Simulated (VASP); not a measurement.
# Lu3TlC (Pm-3m) in VASP: a series of runs

The runs below take Lu3TlC through single point, with LDA.

All numbers are computed with VASP 6.6.1; they aren't measurements. Logs are shortened: lines on timing, memory, paths and dates and some standing lists are left out, and cuts for length are marked.

## (1) The cell of the first run

The structure is cubic, space group Pm-3m (No. 221). Conventional cell: a = 4.746 Å, b = 4.746 Å, c = 4.746 Å, α = 90.00°, β = 90.00°, γ = 90.00°. Within 3.1 Å of Lu (site symmetry 4/mmm) lie 2 C at 2.37 Å. Tl (site symmetry m-3m) has 12 Lu at 3.36 Å and 8 C at 4.11 Å within 4.4 Å. C (site symmetry m-3m) has 6 Lu at 2.37 Å within 3.1 Å.

## (2) Single point, LDA

Contents of INCAR:

```
SYSTEM = Lu3TlC
PREC = Accurate ; ENCUT = 600
EDIFF = 1E-6 ; ISMEAR = -1
SIGMA = 0.1 ; LREAL = .False.
LASPH = .True. ; NELM = 120
ALGO = Normal ; ISIF = 2
LWAVE = .False. ; LCHARG = .False.
GGA = CA ; NBANDS = 54
GGA_COMPAT = .False.
```

Contents of KPOINTS:

```
Automatic mesh
0
Gamma
  5 5 5
  0 0 0
```

Contents of POSCAR:

```
Lu3TlC
1.0
    4.7460733200      0.0000000000      0.0000000000
    0.0000000000      4.7460733200      0.0000000000
    0.0000000000      0.0000000000      4.7460733200
Lu Tl C
3 1 1
Direct
    0.5000000000      0.0000000000      0.5000000000
    0.0000000000      0.5000000000      0.5000000000
    0.5000000000      0.5000000000      0.0000000000
    0.0000000000      0.0000000000      0.0000000000
    0.5000000000      0.5000000000      0.5000000000
```

Potentials or basis: VASP PAW PBE potentials, release 64 (Lu, Tl_d, C).

On the command line:

```console
cat potpaw_PBE.64/Lu/POTCAR potpaw_PBE.64/Tl_d/POTCAR potpaw_PBE.64/C/POTCAR > POTCAR
mpirun -np 1 vasp_std > vasp.out
```

OUTCAR:

```text
SYSTEM = Lu3TlC
   PREC = Accurate
   ENCUT = 600
   EDIFF = 1E-6
   ISMEAR = -1
   LREAL = .False.
   LASPH = .True.
   NELM = 120
   ISIF = 2
   GGA = CA

 ion  position               nearest neighbor table
   1  0.500  0.000  0.500-   5 2.37   5 2.37   4 3.36   2 3.36   3 3.36   4 3.36   2 3.36   3 3.36
                             3 3.36   3 3.36   2 3.36   4 3.36   4 3.36   2 3.36
   2  0.000  0.500  0.500-   5 2.37   5 2.37   4 3.36   1 3.36   3 3.36   4 3.36   1 3.36   4 3.36
                             4 3.36   1 3.36   3 3.36   3 3.36   3 3.36   1 3.36
   3  0.500  0.500  0.000-   5 2.37   5 2.37   4 3.36   1 3.36   1 3.36   2 3.36   2 3.36   1 3.36
                             4 3.36   1 3.36   2 3.36   4 3.36   2 3.36   4 3.36
   4  0.000  0.000  0.000-   1 3.36   2 3.36   3 3.36   1 3.36   2 3.36   2 3.36   3 3.36   2 3.36
                             1 3.36   3 3.36   1 3.36   3 3.36
   5  0.500  0.500  0.500-   1 2.37   2 2.37   3 2.37   3 2.37   1 2.37   2 2.37

  LATTYP: Found a simple cubic cell.
 ALAT       =     4.7460733200

  Lattice vectors:

 A1 = (   4.7460733200,   0.0000000000,   0.0000000000)
 A2 = (   0.0000000000,   4.7460733200,   0.0000000000)
 A3 = (   0.0000000000,   0.0000000000,   4.7460733200)

Analysis of symmetry for initial positions (statically):
=====================================================================
 Subroutine PRICEL returns:
 Original cell was already a primitive cell.

 Routine SETGRP: Setting up the symmetry group for a
 simple cubic supercell.

 Subroutine GETGRP returns: Found 48 space group operations
 (whereof 48 operations were pure point group operations)
 out of a pool of 48 trial point group operations.

The static configuration has the point symmetry O_h .

Analysis of symmetry for dynamics (positions and initial velocities):
=====================================================================
 Subroutine PRICEL returns:
 Original cell was already a primitive cell.

 Routine SETGRP: Setting up the symmetry group for a
 simple cubic supercell.

 Subroutine GETGRP returns: Found 48 space group operations
 (whereof 48 operations were pure point group operations)
 out of a pool of 48 trial point group operations.

The dynamic configuration has the point symmetry O_h .

 Subroutine INISYM returns: Found 48 space group operations
 (whereof 48 operations are pure point group operations),
 and found     1 'primitive' translations

----------------------------------------------------------------------------------------

                                     Primitive cell

  volume of cell :     106.9063

  direct lattice vectors                    reciprocal lattice vectors
     4.746073320  0.000000000  0.000000000     0.210700495  0.000000000  0.000000000
     0.000000000  4.746073320  0.000000000     0.000000000  0.210700495  0.000000000
     0.000000000  0.000000000  4.746073320     0.000000000  0.000000000  0.210700495

  length of vectors
     4.746073320  4.746073320  4.746073320     0.210700495  0.210700495  0.210700495

  position of ions in fractional coordinates (direct lattice)
     0.500000000  0.000000000  0.500000000
     0.000000000  0.500000000  0.500000000
     0.500000000  0.500000000  0.000000000
     0.000000000  0.000000000  0.000000000
     0.500000000  0.500000000  0.500000000

  ion indices of the primitive-cell ions
   primitive index   ion index
                 1           1
                 2           2
                 3           3
                 4           4
                 5           5

----------------------------------------------------------------------------------------

 KPOINTS: Automatic mesh

Automatic generation of k-mesh.
 Grid dimensions read from file:
 generate k-points for:    5    5    5

 Generating k-lattice:

  Cartesian coordinates                     Fractional coordinates (reciprocal lattice)
     0.042140099  0.000000000  0.000000000     0.200000000  0.000000000  0.000000000
     0.000000000  0.042140099  0.000000000     0.000000000  0.200000000  0.000000000
     0.000000000  0.000000000  0.042140099     0.000000000  0.000000000  0.200000000

  Length of vectors
     0.042140099  0.042140099  0.042140099

  Shift w.r.t. Gamma in fractional coordinates (k-lattice)
     0.000000000  0.000000000  0.000000000

 Subroutine IBZKPT returns following result:
 ===========================================

 Found     10 irreducible k-points:

 Following reciprocal coordinates:
            Coordinates               Weight
  0.000000  0.000000  0.000000      1.000000
  0.200000  0.000000  0.000000      6.000000
  0.400000  0.000000  0.000000      6.000000
  0.200000  0.200000  0.000000     12.000000
  0.400000  0.200000  0.000000     24.000000
  0.400000  0.400000  0.000000     12.000000
  0.200000  0.200000  0.200000      8.000000
  0.400000  0.200000  0.200000     24.000000
  0.400000  0.400000  0.200000     24.000000
  0.400000  0.400000  0.400000      8.000000
   k-points           NKPTS =     10   k-points in BZ     NKDIM =     10   number of bands    NBANDS=     54
   number of dos      NEDOS =    301   number of ions     NIONS =      5
   total plane-waves  NPLWV =  64000
   dimension x,y,z NGX =    40 NGY =   40 NGZ =   40
   dimension x,y,z NGXF=    80 NGYF=   80 NGZF=   80
   ions per type =               3   1   1
   NGX,Y,Z   is equivalent  to a cutoff of  14.01, 14.01, 14.01 a.u.
   NGXF,Y,Z  is equivalent  to a cutoff of  28.02, 28.02, 28.02 a.u.
 SYSTEM =  Lu3TlC
   PREC   = accura    normal or accurate (medium, high low for compatibility)
   ISTART =      0    job   : 0-new  1-cont  2-samecut
   ICHARG =      2    charge: 1-file 2-atom 10-const
   ISPIN  =      1    spin polarized calculation?
   LNONCOLLINEAR =      F non collinear calculations
   LSORBIT =      F    spin-orbit coupling
   LASPH  =      T    aspherical Exc in radial PAW
   ENCUT  =  600.0 eV  44.10 Ry    6.64 a.u.   9.48  9.48  9.48*2*pi/ulx,y,z
   NELM   =    120;   NELMIN=  2; NELMDL= -5     # of ELM steps
   EDIFF  = 0.1E-05   stopping-criterion for ELM
   LREAL  =      F    real-space projection
   EDIFFG = 0.1E-04   stopping-criterion for IOM
   NSW    =      0    number of steps for IOM
   IBRION =     -1    ionic relax: 0-MD 1-quasi-New 2-CG
   NFREE  =      0    steps in history (QN), initial steepest desc. (CG)
   ISIF   =      2    stress and relaxation
   ISYM   =      2    0-nonsym 1-usesym 2-fastsym
   POTIM  = 0.5000    time-step for ionic-motion
   TEBEG  =    0.0;   TEEND  =   0.0 temperature during run
   PSTRESS=    0.0 pullay stress
   NELECT =      92.0000    total number of electrons
   NUPDOWN=      -1.0000    fix difference up-down
   EMIN   =  10.00;   EMAX   =-10.00  energy-range for DOS
   EFERMI =   0.00;   METHOD = LEGACY
   ISMEAR =    -1;   SIGMA  =   0.10  broadening in eV -4-tet -1-fermi 0-gaus
   EFERMI_NEDOS =   21; number of points for ismear=-14 and -15
   IALGO  =     38    algorithm
   IMIX   =      4    mixing-type and parameters
     AMIX     =   0.40;   BMIX     =  1.00
     AMIX_MAG =   1.60;   BMIX_MAG =  1.00
  volume/ion in A,a.u.               =      21.38       144.29
  Fermi-wavevector in a.u.,A,eV,Ry     =   1.557171  2.942627 32.991159  2.424782
  Thomas-Fermi vector in A             =   2.660860
   LORBIT       =      0    0 simple, 1 ext, 2 COOP (PROOUT), +10 PAW based schemes
   GGA     = CA    functional components
   LHFCALC =     F    Hartree Fock is set to
   AEXX    =    0.0000 exact exchange contribution
   IVDW    =     0    specifies the selected vdW correction
   LEPSILON=     F    determine dielectric tensor
   LRPA    =     F    only Hartree local field effects (RPA)
 non-spin polarized calculation
  energy-cutoff  :      600.00
  volume of cell :      106.91
 maximum number of plane-waves:      3595
 NGX is ok and might be reduce to    40
   NGX = 19   NGY = 19   NGZ = 19

 number of electron      91.9999967 magnetization

 Free energy of the ion-electron system (eV)
  ---------------------------------------------------
  ext. energy  EPLUGINS =         0.00000000
  ---------------------------------------------------
  free energy    TOTEN  =       -31.49132308 eV

  energy without entropy =      -31.45376627  energy(sigma->0) =      -31.47254467

 E-fermi :   3.6094     XC(G=0): -11.6474

 val. band max:        3.5390205685   @ k =   0.2000   0.0000   0.0000
 cond. band min:       3.7205620667   @ k =   0.0000   0.0000   0.0000
 fundamental gap:      0.1815414982
 Fermi energy:         3.6093801343

 k-point     1 :       0.0000    0.0000    0.0000
  band No.  band energies     occupation
      1     -51.8142      2.00000
      2     -51.7668      2.00000
      3     -51.7668      2.00000
      4     -22.9401      2.00000
      5     -22.9401      2.00000
      6     -22.9401      2.00000
[... 46 lines left out ...]
     53       7.6752      0.00000
     54       7.6752      0.00000

 k-point     2 :       0.2000    0.0000    0.0000
  band No.  band energies     occupation
      1     -51.8102      2.00000
      2     -51.7707      2.00000
      3     -51.7668      2.00000
      4     -22.9158      2.00000
      5     -22.9158      2.00000
      6     -22.9062      2.00000
[... 46 lines left out ...]
     53       7.6963      0.00000
     54       8.2592      0.00000

 k-point     3 :       0.4000    0.0000    0.0000
  band No.  band energies     occupation
      1     -51.8009      2.00000
      2     -51.7800      2.00000
      3     -51.7667      2.00000
      4     -22.8641      2.00000
      5     -22.8641      2.00000
      6     -22.8267      2.00000
[... 46 lines left out ...]
     53       7.0222      0.00000
     54       7.3019      0.00000
[... 286 lines left out ...]
 k-point     9 :       0.4000    0.4000    0.2000
  band No.  band energies     occupation
      1     -51.7889      2.00000
      2     -51.7810      2.00000
      3     -51.7776      2.00000
      4     -22.9576      2.00000
      5     -22.9254      2.00000
      6     -22.8662      2.00000
[... 46 lines left out ...]
     53       7.8517      0.00000
     54       7.9751      0.00000

 k-point    10 :       0.4000    0.4000    0.4000
  band No.  band energies     occupation
      1     -51.7855      2.00000
      2     -51.7809      2.00000
      3     -51.7809      2.00000
      4     -23.0317      2.00000
      5     -22.9336      2.00000
      6     -22.9322      2.00000
[... 46 lines left out ...]
     53       8.0225      0.00000
     54       8.3015      0.00000

------------------------ aborting loop because EDIFF is reached ----------------------------------------

  FORCE on cell =-STRESS in cart. coord.  units (eV):
  Direction    XX          YY          ZZ          XY          YZ          ZX
  --------------------------------------------------------------------------------------
  -------------------------------------------------------------------------------------
  Total       -2.8962696     -2.8962696     -2.8962696     -0.0000000     -0.0000000      0.0000000
  in kB      -43.4056473    -43.4056473    -43.4056473     -0.0000000     -0.0000000      0.0000000
  external PRESSURE =     -43.4056473 kB  Pullay stress =       0.0000000 kB

 VOLUME and BASIS-vectors are now :
 -----------------------------------------------------------------------------
  energy-cutoff  :      600.00
  volume of cell :      106.91
      direct lattice vectors                 reciprocal lattice vectors
     4.746073320  0.000000000  0.000000000     0.210700495  0.000000000  0.000000000
     0.000000000  4.746073320  0.000000000     0.000000000  0.210700495  0.000000000
     0.000000000  0.000000000  4.746073320     0.000000000  0.000000000  0.210700495

 POSITION                                       TOTAL-FORCE (eV/Angst)
 -----------------------------------------------------------------------------------
      2.37304      0.00000      2.37304         0.000000      0.000000      0.000000
      0.00000      2.37304      2.37304         0.000000      0.000000      0.000000
      2.37304      2.37304      0.00000         0.000000      0.000000      0.000000
      0.00000      0.00000      0.00000         0.000000      0.000000      0.000000
      2.37304      2.37304      2.37304         0.000000      0.000000      0.000000
 -----------------------------------------------------------------------------------
    total drift:                               -0.000000     -0.000000     -0.000000

  FREE ENERGIE OF THE ION-ELECTRON SYSTEM (eV)
  ---------------------------------------------------
  free  energy   TOTEN  =       -31.4913230798 eV

  energy  without entropy=      -31.4537662679  energy(sigma->0) =      -31.47254467
```

Wall time 80 s (1 thread of Intel Xeon 8481C, shared host); peak memory 0.24 GiB.

What came out:

```yaml
Free_energy: -31.4913 eV
Pressure: -4.3 GPa
Band_gap_on_the_k_mesh: zero (bands 46 and 47 overlap by 0.18 eV)
```

Caveat: the cell stands under tension; the PAW data sets were made with another functional, which shifts forces and pressure a little; spin-orbit coupling is left out, which moves the levels of the heavy elements.

## (3) Single point, LDA

Contents of INCAR:

```
SYSTEM = Lu3TlC
  PREC = Accurate
  ENCUT = 600
  EDIFF = 1E-6
  ISMEAR = -1
  SIGMA = 0.1
  LREAL = .FALSE.
  LASPH = .TRUE.
  NELM = 120
  ALGO = Normal
  ISIF = 2
  LWAVE = .FALSE.
  LCHARG = .FALSE.
  GGA = CA
  NBANDS = 54
  GGA_COMPAT = .FALSE.
```

Contents of KPOINTS:

```
Automatic mesh
0
G
  6 6 6
  0 0 0
```

POSCAR is that of step 2.

Potentials or basis: VASP PAW PBE potentials, release 64 (Lu, Tl_d, C).

On the command line:

```console
cat potpaw_PBE.64/Lu/POTCAR potpaw_PBE.64/Tl_d/POTCAR potpaw_PBE.64/C/POTCAR > POTCAR
mpirun -np 1 vasp_std > vasp.out
```

OUTCAR:

```text
SYSTEM = Lu3TlC
   PREC = Accurate
   ENCUT = 600
   EDIFF = 1E-6
   ISMEAR = -1
   LREAL = .FALSE.
   LASPH = .TRUE.
   NELM = 120
   ISIF = 2
   GGA = CA

 ion  position               nearest neighbor table
   1  0.500  0.000  0.500-   5 2.37   5 2.37   4 3.36   2 3.36   3 3.36   4 3.36   2 3.36   3 3.36
                             3 3.36   3 3.36   2 3.36   4 3.36   4 3.36   2 3.36
   2  0.000  0.500  0.500-   5 2.37   5 2.37   4 3.36   1 3.36   3 3.36   4 3.36   1 3.36   4 3.36
                             4 3.36   1 3.36   3 3.36   3 3.36   3 3.36   1 3.36
   3  0.500  0.500  0.000-   5 2.37   5 2.37   4 3.36   1 3.36   1 3.36   2 3.36   2 3.36   1 3.36
[... 1341 lines left out ...]
  -------------------------------------------------------------------------------------
  Total       -2.9294136     -2.9294136     -2.9294136     -0.0000000      0.0000000     -0.0000000
  in kB      -43.9023676    -43.9023676    -43.9023676     -0.0000000      0.0000000     -0.0000000
  external PRESSURE =     -43.9023676 kB  Pullay stress =       0.0000000 kB

 VOLUME and BASIS-vectors are now :
 -----------------------------------------------------------------------------
  energy-cutoff  :      600.00
  volume of cell :      106.91
      direct lattice vectors                 reciprocal lattice vectors
     4.746073320  0.000000000  0.000000000     0.210700495  0.000000000  0.000000000
     0.000000000  4.746073320  0.000000000     0.000000000  0.210700495  0.000000000
     0.000000000  0.000000000  4.746073320     0.000000000  0.000000000  0.210700495

 POSITION                                       TOTAL-FORCE (eV/Angst)
 -----------------------------------------------------------------------------------
      2.37304      0.00000      2.37304         0.000000      0.000000      0.000000
      0.00000      2.37304      2.37304         0.000000      0.000000      0.000000
      2.37304      2.37304      0.00000         0.000000      0.000000      0.000000
      0.00000      0.00000      0.00000         0.000000      0.000000      0.000000
      2.37304      2.37304      2.37304         0.000000      0.000000      0.000000
 -----------------------------------------------------------------------------------
    total drift:                               -0.000000     -0.000000     -0.000000

  FREE ENERGIE OF THE ION-ELECTRON SYSTEM (eV)
  ---------------------------------------------------
  free  energy   TOTEN  =       -31.4958025988 eV

  energy  without entropy=      -31.4635200419  energy(sigma->0) =      -31.47966132
```

OSZICAR:

```text
N       E                     dE             d eps       ncg     rms          rms(c)
DAV:   1     0.945187885709E+03    0.94519E+03   -0.35801E+04  3222   0.600E+03
DAV:   2     0.120024128839E+03   -0.82516E+03   -0.78438E+03  2776   0.101E+03
DAV:   3    -0.162397311745E+02   -0.13626E+03   -0.13249E+03  2338   0.249E+02
DAV:   4    -0.350953466945E+02   -0.18856E+02   -0.18624E+02  3300   0.733E+01
DAV:   5    -0.364716993552E+02   -0.13764E+01   -0.13712E+01  3504   0.168E+01    0.138E+01
DAV:   6    -0.312335640778E+02    0.52381E+01   -0.22613E+01  3462   0.492E+01    0.521E+00
DAV:   7    -0.316161104554E+02   -0.38255E+00   -0.56850E+00  2792   0.835E+00    0.306E+00
DAV:   8    -0.316005849476E+02    0.15526E-01   -0.19906E+00  3384   0.650E+00    0.177E+00
DAV:   9    -0.314892268234E+02    0.11136E+00   -0.74776E-01  3100   0.541E+00    0.419E-01
DAV:  10    -0.314965795059E+02   -0.73527E-02   -0.80890E-02  2660   0.130E+00    0.278E-01
DAV:  11    -0.314957258448E+02    0.85366E-03   -0.78839E-03  3376   0.528E-01    0.678E-02
DAV:  12    -0.314958069292E+02   -0.81084E-04   -0.74750E-04  2962   0.125E-01    0.193E-02
DAV:  13    -0.314958020143E+02    0.49148E-05   -0.79712E-05  3184   0.530E-02    0.542E-03
DAV:  14    -0.314958029024E+02   -0.88803E-06   -0.10366E-05  2464   0.154E-02    0.358E-03
DAV:  15    -0.314958025988E+02    0.30359E-06   -0.13763E-06  1856   0.485E-03
   1 F= -.31495803E+02 E0= -.31479661E+02  d E =-.322826E-01
```

Run time: 2.2 min. Hardware: 1 thread of Intel Xeon 8481C, shared host; peak memory 0.29 GiB.

Results:

- Free energy: -31.4958 eV
- Pressure: -4.4 GPa
- Band gap on the k mesh: zero (bands 46 and 47 overlap by 0.15 eV)

Levels at points of the mesh, in eV from the Fermi level:
| k point | band 44 | band 45 | band 46 | band 47 | band 48 | band 49 |
| --- | --- | --- | --- | --- | --- | --- |
| (0.00, 0.00, 0.00) | -0.46 | -0.46 | 0.09 | 0.09 | 0.09 | 2.22 |
| (0.50, 0.00, 0.00) | -1.04 | -0.48 | -0.48 | 0.42 | 1.15 | 2.13 |
| (0.50, 0.50, 0.00) | -1.30 | -1.30 | -0.66 | 1.78 | 1.97 | 1.97 |
| (0.50, 0.50, 0.50) | -0.61 | -0.61 | -0.61 | 1.61 | 1.61 | 1.61 |

Caveat: the cell stands under tension; the PAW data sets were made with another functional, which shifts forces and pressure a little; spin-orbit coupling is left out, which moves the levels of the heavy elements.

The gap in the log of VASP goes by the Fermi energy; the results here count the filled bands.